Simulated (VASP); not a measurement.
# LaAl2 (Fd-3m) in VASP: notebook

LaAl2 is run at these levels: PBEsol; tasks: single point.

Everything below comes from runs of VASP 6.6.1. Logs are shortened: lines on timing, memory, paths and dates and some standing lists are left out, and cuts for length are marked.

## Step 1: The cell of the first run

The structure is cubic, space group Fd-3m (No. 227). Conventional cell: a = 8.129 Å, b = 8.129 Å, c = 8.129 Å, α = 90.00°, β = 90.00°, γ = 90.00°. La (site symmetry -43m) has 12 Al at 3.37 Å and 4 La at 3.52 Å within 4.4 Å. Within 3.8 Å of Al (site symmetry -3m) lie 6 Al at 2.87 Å and 6 La at 3.37 Å.

## Step 2: Single point, PBEsol

Input file INCAR:

```
SYSTEM = LaAl2
  ALGO = Normal
  EDIFF = 1E-6
  ENCUT = 520
  GGA = PS
  ISIF = 2
  ISMEAR = -1
  LASPH = .True.
  LCHARG = .True.
  LELF = .True.
  LREAL = .False.
  LVHAR = .True.
  LWAVE = .False.
  NBANDS = 26
  NELM = 60
  PREC = Accurate
  SIGMA = 0.05
```

Input file KPOINTS:

```
k-points
0
Gamma
  6 6 6
  0 0 0
```

Input file POSCAR:

```
LaAl2
1.0
    5.7480200000      0.0000000000      0.0000000000
    2.8740100000      4.9779313415      0.0000000000
    2.8740100000      1.6593104472      4.6932386771
La Al
2 4
Direct
    0.0000000000      0.0000000000      0.0000000000
    0.2500000000      0.2500000000      0.2500000000
    0.6250000000      0.6250000000      0.6250000000
    0.1250000000      0.6250000000      0.6250000000
    0.6250000000      0.1250000000      0.6250000000
    0.6250000000      0.6250000000      0.1250000000
```

Potentials or basis: VASP PAW PBE potentials, release 64 (La, Al).

The run is started by

```sh
$ cat potpaw_PBE.64/La/POTCAR potpaw_PBE.64/Al/POTCAR > POTCAR
$ mpirun -np 1 vasp_std > vasp.out
```

OUTCAR:

```text
SYSTEM = LaAl2
   EDIFF = 1E-6
   ENCUT = 520
   GGA = PS
   ISIF = 2
   ISMEAR = -1
   LASPH = .True.
   LREAL = .False.
   NELM = 60
   PREC = Accurate

 ion  position               nearest neighbor table
   1  0.000  0.000  0.000-   3 3.37   4 3.37   5 3.37   5 3.37   6 3.37   6 3.37   3 3.37   4 3.37
                             5 3.37   3 3.37   4 3.37   6 3.37   2 3.52   2 3.52   2 3.52   2 3.52
   2  0.250  0.250  0.250-   3 3.37   4 3.37   5 3.37   5 3.37   6 3.37   6 3.37   3 3.37   4 3.37
                             5 3.37   4 3.37   3 3.37   6 3.37   1 3.52   1 3.52   1 3.52   1 3.52
   3  0.625  0.625  0.625-   4 2.87   4 2.87   6 2.87   6 2.87   5 2.87   5 2.87   1 3.37   2 3.37
                             2 3.37   1 3.37   1 3.37   2 3.37
   4  0.125  0.625  0.625-   3 2.87   3 2.87   6 2.87   6 2.87   5 2.87   5 2.87   1 3.37   2 3.37
                             2 3.37   1 3.37   1 3.37   2 3.37
   5  0.625  0.125  0.625-   6 2.87   6 2.87   3 2.87   4 2.87   3 2.87   4 2.87   2 3.37   1 3.37
                             1 3.37   2 3.37   2 3.37   1 3.37
   6  0.625  0.625  0.125-   5 2.87   5 2.87   4 2.87   3 2.87   3 2.87   4 2.87   2 3.37   1 3.37
                             1 3.37   2 3.37   1 3.37   2 3.37

  LATTYP: Found a face centered cubic cell.
 ALAT       =     8.1289278408

  Lattice vectors:

 A1 = (   5.7480200000,   0.0000000000,   0.0000000000)
 A2 = (   2.8740100000,   4.9779313415,   0.0000000000)
 A3 = (   2.8740100000,   1.6593104472,   4.6932386771)

Analysis of symmetry for initial positions (statically):
=====================================================================
 Subroutine PRICEL returns:
 Original cell was already a primitive cell.

 Routine SETGRP: Setting up the symmetry group for a
 face centered cubic supercell.

 Subroutine GETGRP returns: Found 48 space group operations
 (whereof 24 operations were pure point group operations)
 out of a pool of 48 trial point group operations.

The static configuration has the point symmetry T_d .
 The point group associated with its full space group is O_h .

Analysis of symmetry for dynamics (positions and initial velocities):
=====================================================================
 Subroutine PRICEL returns:
 Original cell was already a primitive cell.

 Routine SETGRP: Setting up the symmetry group for a
 face centered cubic supercell.

 Subroutine GETGRP returns: Found 48 space group operations
 (whereof 24 operations were pure point group operations)
 out of a pool of 48 trial point group operations.

The dynamic configuration has the point symmetry T_d .
 The point group associated with its full space group is O_h .

 Subroutine INISYM returns: Found 48 space group operations
 (whereof 24 operations are pure point group operations),
 and found     1 'primitive' translations

----------------------------------------------------------------------------------------

                                     Primitive cell

  volume of cell :     134.2888

  direct lattice vectors                    reciprocal lattice vectors
     5.748020000  0.000000000  0.000000000     0.173972951 -0.100443330 -0.071024160
     2.874010000  4.977931341  0.000000000     0.000000000  0.200886660 -0.071024160
     2.874010000  1.659310447  4.693238677     0.000000000  0.000000000  0.213072479

  length of vectors
     5.748020000  5.748020000  5.748020000     0.213072479  0.213072479  0.213072479

  position of ions in fractional coordinates (direct lattice)
     0.000000000  0.000000000  0.000000000
     0.250000000  0.250000000  0.250000000
     0.625000000  0.625000000  0.625000000
     0.125000000  0.625000000  0.625000000
     0.625000000  0.125000000  0.625000000
     0.625000000  0.625000000  0.125000000

  ion indices of the primitive-cell ions
   primitive index   ion index
                 1           1
                 2           2
                 3           3
                 4           4
                 5           5
                 6           6

----------------------------------------------------------------------------------------

 KPOINTS: k-points

Automatic generation of k-mesh.
 Grid dimensions read from file:
 generate k-points for:    6    6    6

 Generating k-lattice:

  Cartesian coordinates                     Fractional coordinates (reciprocal lattice)
     0.028995492 -0.016740555 -0.011837360     0.166666667  0.000000000  0.000000000
     0.000000000  0.033481110 -0.011837360     0.000000000  0.166666667 -0.000000000
     0.000000000  0.000000000  0.035512080     0.000000000  0.000000000  0.166666667

  Length of vectors
     0.035512080  0.035512080  0.035512080

  Shift w.r.t. Gamma in fractional coordinates (k-lattice)
     0.000000000  0.000000000  0.000000000

 Subroutine IBZKPT returns following result:
 ===========================================

 Found     16 irreducible k-points:

 Following reciprocal coordinates:
            Coordinates               Weight
  0.000000  0.000000  0.000000      1.000000
  0.166667  0.000000 -0.000000      8.000000
  0.333333  0.000000  0.000000      8.000000
  0.500000 -0.000000 -0.000000      4.000000
  0.166667  0.166667 -0.000000      6.000000
  0.333333  0.166667  0.000000     24.000000
[... 8 lines left out ...]
 -0.333333  0.333333  0.166667     24.000000
 -0.333333  0.500000  0.166667     12.000000
   k-points           NKPTS =     16   k-points in BZ     NKDIM =     16   number of bands    NBANDS=     26
   number of dos      NEDOS =    301   number of ions     NIONS =      6
   total plane-waves  NPLWV = 110592
   dimension x,y,z NGX =    48 NGY =   48 NGZ =   48
   dimension x,y,z NGXF=    96 NGYF=   96 NGZF=   96
   ions per type =               2   4
   NGX,Y,Z   is equivalent  to a cutoff of  13.88, 13.88, 13.88 a.u.
   NGXF,Y,Z  is equivalent  to a cutoff of  27.77, 27.77, 27.77 a.u.
 SYSTEM =  LaAl2
   PREC   = accura    normal or accurate (medium, high low for compatibility)
   ISTART =      0    job   : 0-new  1-cont  2-samecut
   ICHARG =      2    charge: 1-file 2-atom 10-const
   ISPIN  =      1    spin polarized calculation?
   LNONCOLLINEAR =      F non collinear calculations
   LSORBIT =      F    spin-orbit coupling
   LASPH  =      T    aspherical Exc in radial PAW
   ENCUT  =  520.0 eV  38.22 Ry    6.18 a.u.  10.69 10.69 10.69*2*pi/ulx,y,z
   NELM   =     60;   NELMIN=  2; NELMDL= -5     # of ELM steps
   EDIFF  = 0.1E-05   stopping-criterion for ELM
   LREAL  =      F    real-space projection
   EDIFFG = 0.1E-04   stopping-criterion for IOM
   NSW    =      0    number of steps for IOM
   IBRION =     -1    ionic relax: 0-MD 1-quasi-New 2-CG
   NFREE  =      0    steps in history (QN), initial steepest desc. (CG)
   ISIF   =      2    stress and relaxation
   ISYM   =      2    0-nonsym 1-usesym 2-fastsym
   POTIM  = 0.5000    time-step for ionic-motion
   TEBEG  =    0.0;   TEEND  =   0.0 temperature during run
   PSTRESS=    0.0 pullay stress
   NELECT =      34.0000    total number of electrons
   NUPDOWN=      -1.0000    fix difference up-down
   EMIN   =  10.00;   EMAX   =-10.00  energy-range for DOS
   EFERMI =   0.00;   METHOD = LEGACY
   ISMEAR =    -1;   SIGMA  =   0.05  broadening in eV -4-tet -1-fermi 0-gaus
   EFERMI_NEDOS =   21; number of points for ismear=-14 and -15
   IALGO  =     38    algorithm
   IMIX   =      4    mixing-type and parameters
     AMIX     =   0.40;   BMIX     =  1.00
     AMIX_MAG =   1.60;   BMIX_MAG =  1.00
  volume/ion in A,a.u.               =      22.38       151.04
  Fermi-wavevector in a.u.,A,eV,Ry     =   1.035670  1.957132 14.593764  1.072611
  Thomas-Fermi vector in A             =   2.170024
   LORBIT       =      0    0 simple, 1 ext, 2 COOP (PROOUT), +10 PAW based schemes
   GGA     = PS    functional components
   LHFCALC =     F    Hartree Fock is set to
   AEXX    =    0.0000 exact exchange contribution
   IVDW    =     0    specifies the selected vdW correction
   LEPSILON=     F    determine dielectric tensor
   LRPA    =     F    only Hartree local field effects (RPA)
 non-spin polarized calculation
  energy-cutoff  :      520.00
  volume of cell :      134.29
 maximum number of plane-waves:      3695
 NGX is ok and might be reduce to    48
   NGX = 21   NGY = 21   NGZ = 21

 number of electron      33.9999999 magnetization

 Free energy of the ion-electron system (eV)
  ---------------------------------------------------
  ext. energy  EPLUGINS =         0.00000000
  ---------------------------------------------------
  free energy    TOTEN  =       -30.06893941 eV

  energy without entropy =      -30.03196535  energy(sigma->0) =      -30.05045238

 E-fermi :   8.0919     XC(G=0): -10.1698

 val. band max:        8.0707240776   @ k =  -0.3333   0.3333   0.1667
 cond. band min:       8.1167202018   @ k =   0.3333   0.0000   0.0000
 fundamental gap:      0.0459961242
 Fermi energy:         8.0918716737

 k-point     1 :       0.0000    0.0000    0.0000
  band No.  band energies     occupation
      1     -24.4997      2.00000
      2     -24.2290      2.00000
      3      -8.5052      2.00000
      4      -8.5052      2.00000
      5      -8.5052      2.00000
      6      -7.9087      2.00000
[... 18 lines left out ...]
     25      10.0637      0.00000
     26      10.5507      0.00000

 k-point     2 :       0.1667    0.0000   -0.0000
  band No.  band energies     occupation
      1     -24.4865      2.00000
      2     -24.2426      2.00000
      3      -8.5314      2.00000
      4      -8.5314      2.00000
      5      -8.5226      2.00000
      6      -7.9063      2.00000
[... 18 lines left out ...]
     25      10.1383      0.00000
[... 376 lines left out ...]
     25      10.1375      0.00000
     26      10.2299      0.00000

 k-point    16 :      -0.3333    0.5000    0.1667
  band No.  band energies     occupation
      1     -24.3656      2.00000
      2     -24.3656      2.00000
      3      -8.7080      2.00000
      4      -8.7080      2.00000
      5      -8.2268      2.00000
      6      -8.2268      2.00000
[... 18 lines left out ...]
     25      10.2104      0.00000
     26      10.2347      0.00000

------------------------ aborting loop because EDIFF is reached ----------------------------------------

  FORCE on cell =-STRESS in cart. coord.  units (eV):
  Direction    XX          YY          ZZ          XY          YZ          ZX
  --------------------------------------------------------------------------------------
  -------------------------------------------------------------------------------------
  Total       -1.4060615     -1.4060615     -1.4060615      0.0000000     -0.0000000      0.0000000
  in kB      -16.7754848    -16.7754848    -16.7754848      0.0000000     -0.0000000      0.0000000
  external PRESSURE =     -16.7754848 kB  Pullay stress =       0.0000000 kB

 VOLUME and BASIS-vectors are now :
 -----------------------------------------------------------------------------
  energy-cutoff  :      520.00
  volume of cell :      134.29
      direct lattice vectors                 reciprocal lattice vectors
     5.748020000  0.000000000  0.000000000     0.173972951 -0.100443330 -0.071024160
     2.874010000  4.977931341  0.000000000     0.000000000  0.200886660 -0.071024160
     2.874010000  1.659310447  4.693238677     0.000000000  0.000000000  0.213072479

 POSITION                                       TOTAL-FORCE (eV/Angst)
 -----------------------------------------------------------------------------------
      0.00000      0.00000      0.00000         0.000000      0.000000     -0.000000
      2.87401      1.65931      1.17331        -0.000000     -0.000000      0.000000
      7.18503      4.14828      2.93327        -0.000000      0.000000      0.000000
      4.31102      4.14828      2.93327        -0.000000      0.000000      0.000000
      5.74802      1.65931      2.93327        -0.000000      0.000000      0.000000
      5.74802      3.31862      0.58665        -0.000000      0.000000      0.000000
 -----------------------------------------------------------------------------------
    total drift:                               -0.000000     -0.000000     -0.000000

  FREE ENERGIE OF THE ION-ELECTRON SYSTEM (eV)
  ---------------------------------------------------
  free  energy   TOTEN  =       -30.0689394067 eV

  energy  without entropy=      -30.0319653492  energy(sigma->0) =      -30.05045238
```

Wall time 4.7 min (1 thread of Intel Xeon 8259CL, shared host); peak memory 0.35 GiB.

Results:

```
Free energy            : -30.0689 eV
Pressure               : -1.7 GPa
Band gap on the k mesh : zero (bands 17 and 18 overlap by 2.44 eV)
```

Caveat: the PAW data sets were made with another functional, which shifts forces and pressure a little; spin-orbit coupling is left out, which moves the levels of the heavy elements.

## Step 3: Single point, PBEsol

Input file INCAR:

```
PREC = Accurate
ENCUT = 520
EDIFF = 1E-6
ISMEAR = -1
SIGMA = 0.05
LREAL = F
LASPH = T
NELM = 60
ALGO = Normal
ISIF = 2
LWAVE = F
LCHARG = F
GGA = PS
NBANDS = 26
```

Input file KPOINTS:

```
Automatic mesh
0
Gamma
  6 6 6
```

POSCAR is that of step 2.

Potentials or basis: VASP PAW PBE potentials, release 64 (La, Al).

The run is started by

```sh
$ cat potpaw_PBE.64/La/POTCAR potpaw_PBE.64/Al/POTCAR > POTCAR
$ mpirun -np 1 vasp_std > vasp.out
```

Run time: 4.6 min. Hardware: 1 thread of Intel Xeon 8259CL, shared host; peak memory 0.35 GiB.

The run converged. Its results:

* Free energy: -30.0689 eV
* Pressure: -1.7 GPa
* Band gap on the k mesh: zero (bands 17 and 18 overlap by 2.44 eV)

Levels at points of the mesh, in eV from the Fermi level:
```
           k point  band 15  band 16  band 17  band 18  band 19  band 20
(0.00, 0.00, 0.00)    -2.38    -1.98    -1.98    -1.98     1.22     1.95
(0.50, 0.00, 0.00)    -1.65    -0.10     0.11     0.11     1.18     1.18
(0.50, 0.50, 0.00)    -0.54    -0.54     0.47     0.47     0.48     0.48
```

Caveat: the PAW data sets were made with another functional, which shifts forces and pressure a little; spin-orbit coupling is left out, which moves the levels of the heavy elements.

The gap in the log of VASP goes by the Fermi energy; the results here count the filled bands.